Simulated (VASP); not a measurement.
# Ta2O5 (Pmmm) in VASP: notebook, part 2 of 2

VASP 6.6.1.

## 3. Relaxation of cell and atoms, PBEsol

This run uses another cell than the first one, of 13.01 Å³/atom.

INCAR

```
SYSTEM = Ta2O5
PREC = Accurate ; ENCUT = 600
EDIFF = 1E-7 ; ISMEAR = 0
SIGMA = 0.02 ; LREAL = .FALSE.
LASPH = .TRUE. ; NELM = 100
ALGO = Normal ; ISIF = 3
LWAVE = .FALSE. ; LCHARG = .FALSE.
GGA = PS ; IBRION = 2
NSW = 100 ; EDIFFG = -0.005
KPAR = 4
```

KPOINTS

```
Automatic mesh
0
G
  10 10 6
  0 0 0
```

POSCAR

```
Ta2O5
1.0
    3.6699922440      0.0000000000      0.0000000000
    0.0000000000      3.8592997108      0.0000000000
    0.0000000000      0.0000000000      6.4322070198
Ta O
2 5
Direct
    0.5000000000      0.0000000000      0.5000000000
    0.0000000000      0.0000000000      0.0000000000
    0.0000000000      0.0000000000      0.3207523746
    0.0000000000      0.0000000000      0.6792476254
    0.5000000000      0.5000000000      0.5000000000
    0.5000000000      0.0000000000      0.0000000000
    0.0000000000      0.5000000000      0.0000000000
```

Potentials or basis: VASP PAW PBE potentials, release 64 (Ta_pv, O).

On the command line:

```console
$ cat potpaw_PBE.64/Ta_pv/POTCAR potpaw_PBE.64/O/POTCAR > POTCAR
$ mpirun -np 4 vasp_std > vasp.out
```

OUTCAR:

```text
SYSTEM = Ta2O5
   PREC = Accurate
   ENCUT = 600
   EDIFF = 1E-7
   ISMEAR = 0
   LREAL = .FALSE.
   LASPH = .TRUE.
   NELM = 100
   ISIF = 3
   GGA = PS
   IBRION = 2
   NSW = 100
   EDIFFG = -0.005

 ion  position               nearest neighbor table
   1  0.500  0.000  0.500-   5 1.93   5 1.93   3 2.17   4 2.17   3 2.17   4 2.17
   2  0.000  0.000  0.000-   6 1.83   6 1.83   7 1.93   7 1.93   3 2.06   4 2.06
   3  0.000  0.000  0.321-   2 2.06   1 2.17   1 2.17
   4  0.000  0.000  0.679-   2 2.06   1 2.17   1 2.17
   5  0.500  0.500  0.500-   1 1.93   1 1.93
   6  0.500  0.000  0.000-   2 1.83   2 1.83
   7  0.000  0.500  0.000-   2 1.93   2 1.93

  LATTYP: Found a simple orthorhombic cell.
 ALAT       =     3.6699922440
 B/A-ratio  =     1.0515825250
 C/A-ratio  =     1.7526486685

  Lattice vectors:

 A1 = (   3.6699922440,   0.0000000000,   0.0000000000)
 A2 = (   0.0000000000,   3.8592997108,   0.0000000000)
 A3 = (   0.0000000000,   0.0000000000,   6.4322070198)

Analysis of symmetry for initial positions (statically):
=====================================================================
[... 185 lines left out ...]

------------------------ aborting loop because EDIFF is reached ----------------------------------------

  FORCE on cell =-STRESS in cart. coord.  units (eV):
  Direction    XX          YY          ZZ          XY          YZ          ZX
  --------------------------------------------------------------------------------------
  -------------------------------------------------------------------------------------
  Total        0.5878798      0.5794972      0.0879375      0.0000000      0.0000000      0.0000000
  in kB       10.3386878     10.1912685      1.5465046      0.0000000      0.0000000      0.0000000
  external PRESSURE =       7.3588203 kB  Pullay stress =       0.0000000 kB
[... 151 lines left out ...]
--------------------------------------- Ionic step        5  -------------------------------------------

 number of electron      51.9999982 magnetization

 Free energy of the ion-electron system (eV)
  ---------------------------------------------------
  ext. energy  EPLUGINS =         0.00000000
  ---------------------------------------------------
  free energy    TOTEN  =       -68.88949259 eV

  energy without entropy =      -68.88949259  energy(sigma->0) =      -68.88949259

 E-fermi :   2.3689     XC(G=0): -10.6573

 val. band max:        2.2793047661   @ k =   0.5000   0.5000   0.5000
 cond. band min:       2.5368726029   @ k =   0.5000   0.0000   0.0000
 fundamental gap:      0.2575678367
 Fermi energy:         2.3689035053

 k-point     1 :       0.0000    0.0000    0.0000
  band No.  band energies     occupation
      1     -34.4154      2.00000
      2     -34.1205      2.00000
      3     -34.0087      2.00000
      4     -32.2117      2.00000
      5     -32.0775      2.00000
      6     -31.8403      2.00000
[... 805 lines left out ...]
     30       5.7953      0.00000
     31       7.1844      0.00000

 [... further k-points ...]
[... 5 lines left out ...]
  --------------------------------------------------------------------------------------
  -------------------------------------------------------------------------------------
  Total       -0.0240913      0.0263065     -0.0270684      0.0000000      0.0000000      0.0000000
  in kB       -0.4226102      0.4614693     -0.4748357      0.0000000      0.0000000      0.0000000
  external PRESSURE =      -0.1453255 kB  Pullay stress =       0.0000000 kB
[... 22 lines left out ...]
  FREE ENERGIE OF THE ION-ELECTRON SYSTEM (eV)
  ---------------------------------------------------
  free  energy   TOTEN  =       -68.8894925875 eV

  energy  without entropy=      -68.8894925875  energy(sigma->0) =      -68.88949259

 reached required accuracy - stopping structural energy minimisation
```

CONTCAR:

```text
Ta2O5
   1.00000000000000
     3.6755269157651367    0.0000000000000000    0.0000000000000000
     0.0000000000000000    3.8636108441083015    0.0000000000000000
     0.0000000000000000    0.0000000000000000    6.4315706446751939
  Ta              O
     2     5
Direct
     0.5000000000000000    0.0000000000000000    0.5000000000000000
     0.0000000000000000    0.0000000000000000    0.0000000000000000
     1.0000000000000000    0.0000000000000000    0.3207970471323535
     0.0000000000000000    0.0000000000000000    0.6792029528676464
     0.5000000000000000    0.5000000000000000    0.5000000000000000
     0.5000000000000000    0.0000000000000000    0.0000000000000000
     0.0000000000000000    0.5000000000000000    0.0000000000000000

  0.00000000E+00  0.00000000E+00  0.00000000E+00
  0.00000000E+00  0.00000000E+00  0.00000000E+00
  0.00000000E+00  0.00000000E+00  0.00000000E+00
  0.00000000E+00  0.00000000E+00  0.00000000E+00
  0.00000000E+00  0.00000000E+00  0.00000000E+00
  0.00000000E+00  0.00000000E+00  0.00000000E+00
  0.00000000E+00  0.00000000E+00  0.00000000E+00
```

Wall time 11 min (4 MPI ranks of Oxide Virtual Turin-like, shared host); peak memory 0.5 GiB.

Results:

```
Free energy                           : -68.8895 eV
Relaxed volume                        : 13.05 Å³/atom
Relaxed cell                          : a = 3.676 Å, b = 3.864 Å, c = 6.432 Å, α = 90.00°, β = 90.00°, γ = 90.00°
Space group after relaxing (to 0.1 Å) : Pmmm (No. 47)
Energy gained by relaxing             : 0.1 meV/atom
Ionic steps                           : 5
Pressure after relaxing               : 0.0 GPa
Band gap on the k mesh                : 0.26 eV (least direct gap 0.46 eV)
```

Step by step:
```csv
step,energy change (eV),largest force (eV/Å),pressure (GPa),volume (Å³)
1,0.0000,0.0068,0.74,91.10
2,0.0028,0.0019,-1.66,91.89
3,-0.0007,0.0055,-0.03,91.35
4,-0.0008,0.0009,-0.01,91.33
5,-0.0008,0.0020,-0.01,91.33
```

Final structure:
```xyz
7
Lattice="3.6755 0.0000 0.0000 0.0000 3.8636 0.0000 0.0000 0.0000 6.4316" Properties=species:S:1:pos:R:3 pbc="T T T"
Ta    1.8378    0.0000    3.2158
Ta    0.0000    0.0000    0.0000
O     3.6755    0.0000    2.0632
O     0.0000    0.0000    4.3683
O     1.8378    1.9318    3.2158
O     1.8378    0.0000    0.0000
O     0.0000    1.9318    0.0000
```

Levels at points of the mesh, in eV from the valence-band top:
| k point | band 24 | band 25 | band 26 | band 27 | band 28 | band 29 |
| --- | --- | --- | --- | --- | --- | --- |
| (0.00, 0.00, 0.00) | -1.03 | -0.88 | -0.72 | 0.35 | 0.82 | 1.19 |
| (0.50, 0.00, 0.00) | -1.68 | -1.30 | -1.30 | 0.26 | 0.39 | 2.36 |
| (0.00, 0.50, 0.00) | -1.67 | -1.44 | -0.88 | 0.60 | 2.08 | 3.88 |
| (0.50, 0.50, 0.00) | -1.61 | -1.02 | 0.00 | 0.45 | 3.42 | 3.49 |
| (0.00, 0.00, 0.50) | -1.42 | -0.90 | -0.73 | 0.83 | 1.06 | 1.49 |
| (0.50, 0.00, 0.50) | -1.60 | -1.32 | -1.13 | 0.31 | 0.76 | 1.45 |
| (0.00, 0.50, 0.50) | -1.72 | -1.67 | -1.56 | 1.26 | 2.72 | 3.88 |
| (0.50, 0.50, 0.50) | -2.39 | -0.95 | 0.00 | 0.84 | 3.20 | 3.52 |

Caveat: the PAW data sets were made with another functional, which shifts forces and pressure a little; spin-orbit coupling is left out, which moves the levels of the heavy elements.

## 4. Relaxation of shape and atoms at fixed volume, PBEsol (13.41 Å³/atom)

This run uses another cell than the first one, of 13.41 Å³/atom.

INCAR

```
PREC = Accurate ; ENCUT = 600
EDIFF = 1E-6 ; ISMEAR = 0
SIGMA = 0.02 ; LREAL = False
LASPH = True ; NELM = 100
ALGO = Normal ; ISIF = 4
LWAVE = False ; LCHARG = False
GGA = PS ; IBRION = 2
NSW = 50 ; EDIFFG = -0.01
KPAR = 4
```

KPOINTS

```
regular mesh
0
Gamma
  10 10 6
```

POSCAR

```
Ta2O5
1.0
    3.7063645693      0.0000000000      0.0000000000
    0.0000000000      3.8972400272      0.0000000000
    0.0000000000      0.0000000000      6.4969385051
Ta O
2 5
Direct
    0.5000000000      0.0000000000      0.5000000000
    0.0000000000      0.0000000000      0.0000000000
    0.0000000000      0.0000000000      0.3207405702
    0.0000000000      0.0000000000      0.6792594298
    0.5000000000      0.5000000000      0.5000000000
    0.5000000000      0.0000000000      0.0000000000
    0.0000000000      0.5000000000      0.0000000000
```

On the command line:

```console
$ cat potpaw_PBE.64/Ta_pv/POTCAR potpaw_PBE.64/O/POTCAR > POTCAR
$ mpirun -np 4 vasp_std > vasp.out
```

Wall time 13 min (4 MPI ranks of Oxide Virtual Turin-like, shared host); peak memory 0.5 GiB.

It converged, with:

```yaml
Free_energy: -68.8528 eV
Energy_gained_by_relaxing: 0.8 meV/atom
Ionic_steps: 8
Pressure_after_relaxing: -5.3 GPa
Largest_force_after_relaxing: 0.006 eV/Å
Band_gap_on_the_k_mesh: 0.24 eV (least direct gap 0.46 eV)
```

Forces on the atoms (eV/Å):
```
Ta   0.000  0.000  0.000
Ta   0.000  0.000  0.000
O    0.000  0.000  0.006
O    0.000  0.000 -0.006
O    0.000  0.000  0.000
O    0.000  0.000  0.000
O    0.000  0.000  0.000
```

Step by step:
```tsv
step	energy change (eV)	largest force (eV/Å)	pressure (GPa)	volume (Å³)
1	0.0000	0.0336	-6.12	93.85
2	-0.0045	0.0272	-5.08	93.85
3	-0.0051	0.0302	-5.35	93.85
4	-0.0050	0.0085	-5.26	93.85
5	-0.0054	0.0126	-5.30	93.85
6	-0.0054	0.0110	-5.31	93.85
7	-0.0054	0.0118	-5.31	93.85
8	-0.0054	0.0057	-5.31	93.85
```

Final structure:
```
Ta O
1.0
     3.69263    0.00000    0.00000
     0.00000    3.88749    0.00000
     0.00000    0.00000    6.53746
Ta O
2 5
Cartesian
  1.8463 0.0000 3.2687
  0.0000 0.0000 0.0000
  0.0000 3.8875 2.0944
  0.0000 0.0000 4.4431
  1.8463 1.9437 3.2687
  1.8463 0.0000 0.0000
  0.0000 1.9437 0.0000
```

Levels at points of the mesh, in eV from the valence-band top:
| k point | band 24 | band 25 | band 26 | band 27 | band 28 | band 29 |
| --- | --- | --- | --- | --- | --- | --- |
| (0.00, 0.00, 0.00) | -1.05 | -0.92 | -0.72 | 0.32 | 0.79 | 1.14 |
| (0.50, 0.00, 0.00) | -1.64 | -1.36 | -1.29 | 0.24 | 0.39 | 2.25 |
| (0.00, 0.50, 0.00) | -1.72 | -1.50 | -0.89 | 0.55 | 2.01 | 3.76 |
| (0.50, 0.50, 0.00) | -1.57 | -1.04 | 0.00 | 0.46 | 3.29 | 3.39 |
| (0.00, 0.00, 0.50) | -1.39 | -0.94 | -0.72 | 0.80 | 0.94 | 1.43 |
| (0.50, 0.00, 0.50) | -1.57 | -1.30 | -1.18 | 0.28 | 0.70 | 1.40 |
| (0.00, 0.50, 0.50) | -1.78 | -1.62 | -1.55 | 1.13 | 2.61 | 3.76 |
| (0.50, 0.50, 0.50) | -2.31 | -0.94 | 0.00 | 0.79 | 3.06 | 3.41 |

Caveat: the PAW data sets were made with another functional, which shifts forces and pressure a little; spin-orbit coupling is left out, which moves the levels of the heavy elements.

## 5. Summary

| task | potentials or basis | cell | cutoff (eV) | gap on the mesh (eV) | pressure (GPa) | largest force (eV/Å) |
| --- | --- | --- | --- | --- | --- | --- |
| single point | VASP PAW PBE potentials, release 64 (Ta_sv_GW, O) | a = 3.606, b = 3.773, c = 6.094 Å, 7 atoms, atomic positions A | 700 | 0.42 | 24.8 | 0.04 |
| relaxation of cell and atoms | VASP PAW PBE potentials, release 64 (Ta_pv, O) | relaxed from a = 3.670, b = 3.859, c = 6.432 Å, 7 atoms, atomic positions B | 600 | 0.26 | 0.0 | - |
| relaxation of shape and atoms at fixed volume | VASP PAW PBE potentials, release 64 (Ta_pv, O) | relaxed from a = 3.706, b = 3.897, c = 6.497 Å, 7 atoms, atomic positions B | 600 | 0.24 | -5.3 | 0.01 |

Alike in all rows: level PBEsol; no spin polarisation; k mesh 10 × 10 × 6; smearing gaussian 0.02 eV.

Caveats: the PAW data sets were made with another functional, which shifts forces and pressure a little; spin-orbit coupling is left out, which moves the levels of the heavy elements; the cell stands under pressure (at least some runs).

Absolute energies hang on the potentials; compare differences alone.
